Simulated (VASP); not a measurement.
Wanted: the native input for a VASP 6.6.1 run.

```yaml
Task: single point
Functional: PBE
Potentials_or_basis: VASP PAW PBE potentials, release 64 (Cu, Pt)
Cutoff: 520 eV
k_mesh: 17 × 17 × 17
Occupations: fermi-dirac, width 0.08 eV
Spin: no spin polarisation
Dipole_correction: no
Further_INCAR_settings: ALGO = Fast; EDIFF = 1e-06; NBANDS = 18
```

The structure of CuPt lies in POSCAR:

```
CuPt
1.0
    1.3438852951      0.7758925369      4.1870904581
   -1.3438852951      0.7758925369      4.1870904581
    0.0000000000     -1.5517850737      4.1870904581
Cu Pt
1 1
Direct
    0.0000000000      0.0000000000      0.0000000000
    0.5000000000      0.5000000000      0.5000000000
```

The cell comes from a database or a generator and needn't be the stable form of this composition.

The cell isn't the ideal one: functional pbe, volume scaled by 0.96.

These files were run (other wordings do the same):

INCAR

```
PREC     = Accurate       # precision mode
ENCUT    = 520            # plane-wave cutoff, eV
EDIFF    = 1E-6           # SCF threshold, eV
ISMEAR   = -1             # smearing method
SIGMA    = 0.08           # smearing width, eV
LREAL    = False          # projectors in reciprocal space
LASPH    = True           # aspherical terms in the spheres
NELM     = 100            # most SCF steps
ALGO     = Fast           # electronic algorithm
ISIF     = 2              # what is computed and relaxed
LWAVE    = False          # write WAVECAR
LCHARG   = True           # write CHGCAR
GGA      = PE             # functional
LELF     = True           # ELF
LVHAR    = True         
NBANDS   = 18             # bands
```

KPOINTS

```
regular mesh
0
Gamma
  17 17 17
```

Potentials or basis: VASP PAW PBE potentials, release 64 (Cu, Pt).

Launch:

```sh
$ cat potpaw_PBE.64/Cu/POTCAR potpaw_PBE.64/Pt/POTCAR > POTCAR
$ mpirun -np 1 vasp_std > vasp.out
```

Results of the run:

```
Pressure               : 16.3 GPa
Band gap on the k mesh : none (metal or under the smearing width)
```

Caveat: so large a pressure means that the cell lies far from this level's equilibrium, or that cutoff or potentials fall short.

It took 11 min on 1 thread of Intel(R) Xeon(R) Platinum 8259CL CPU @ 2.50GHz (Skylake/Cascade Lake), with other jobs on the host, peak memory 0.42 GiB.
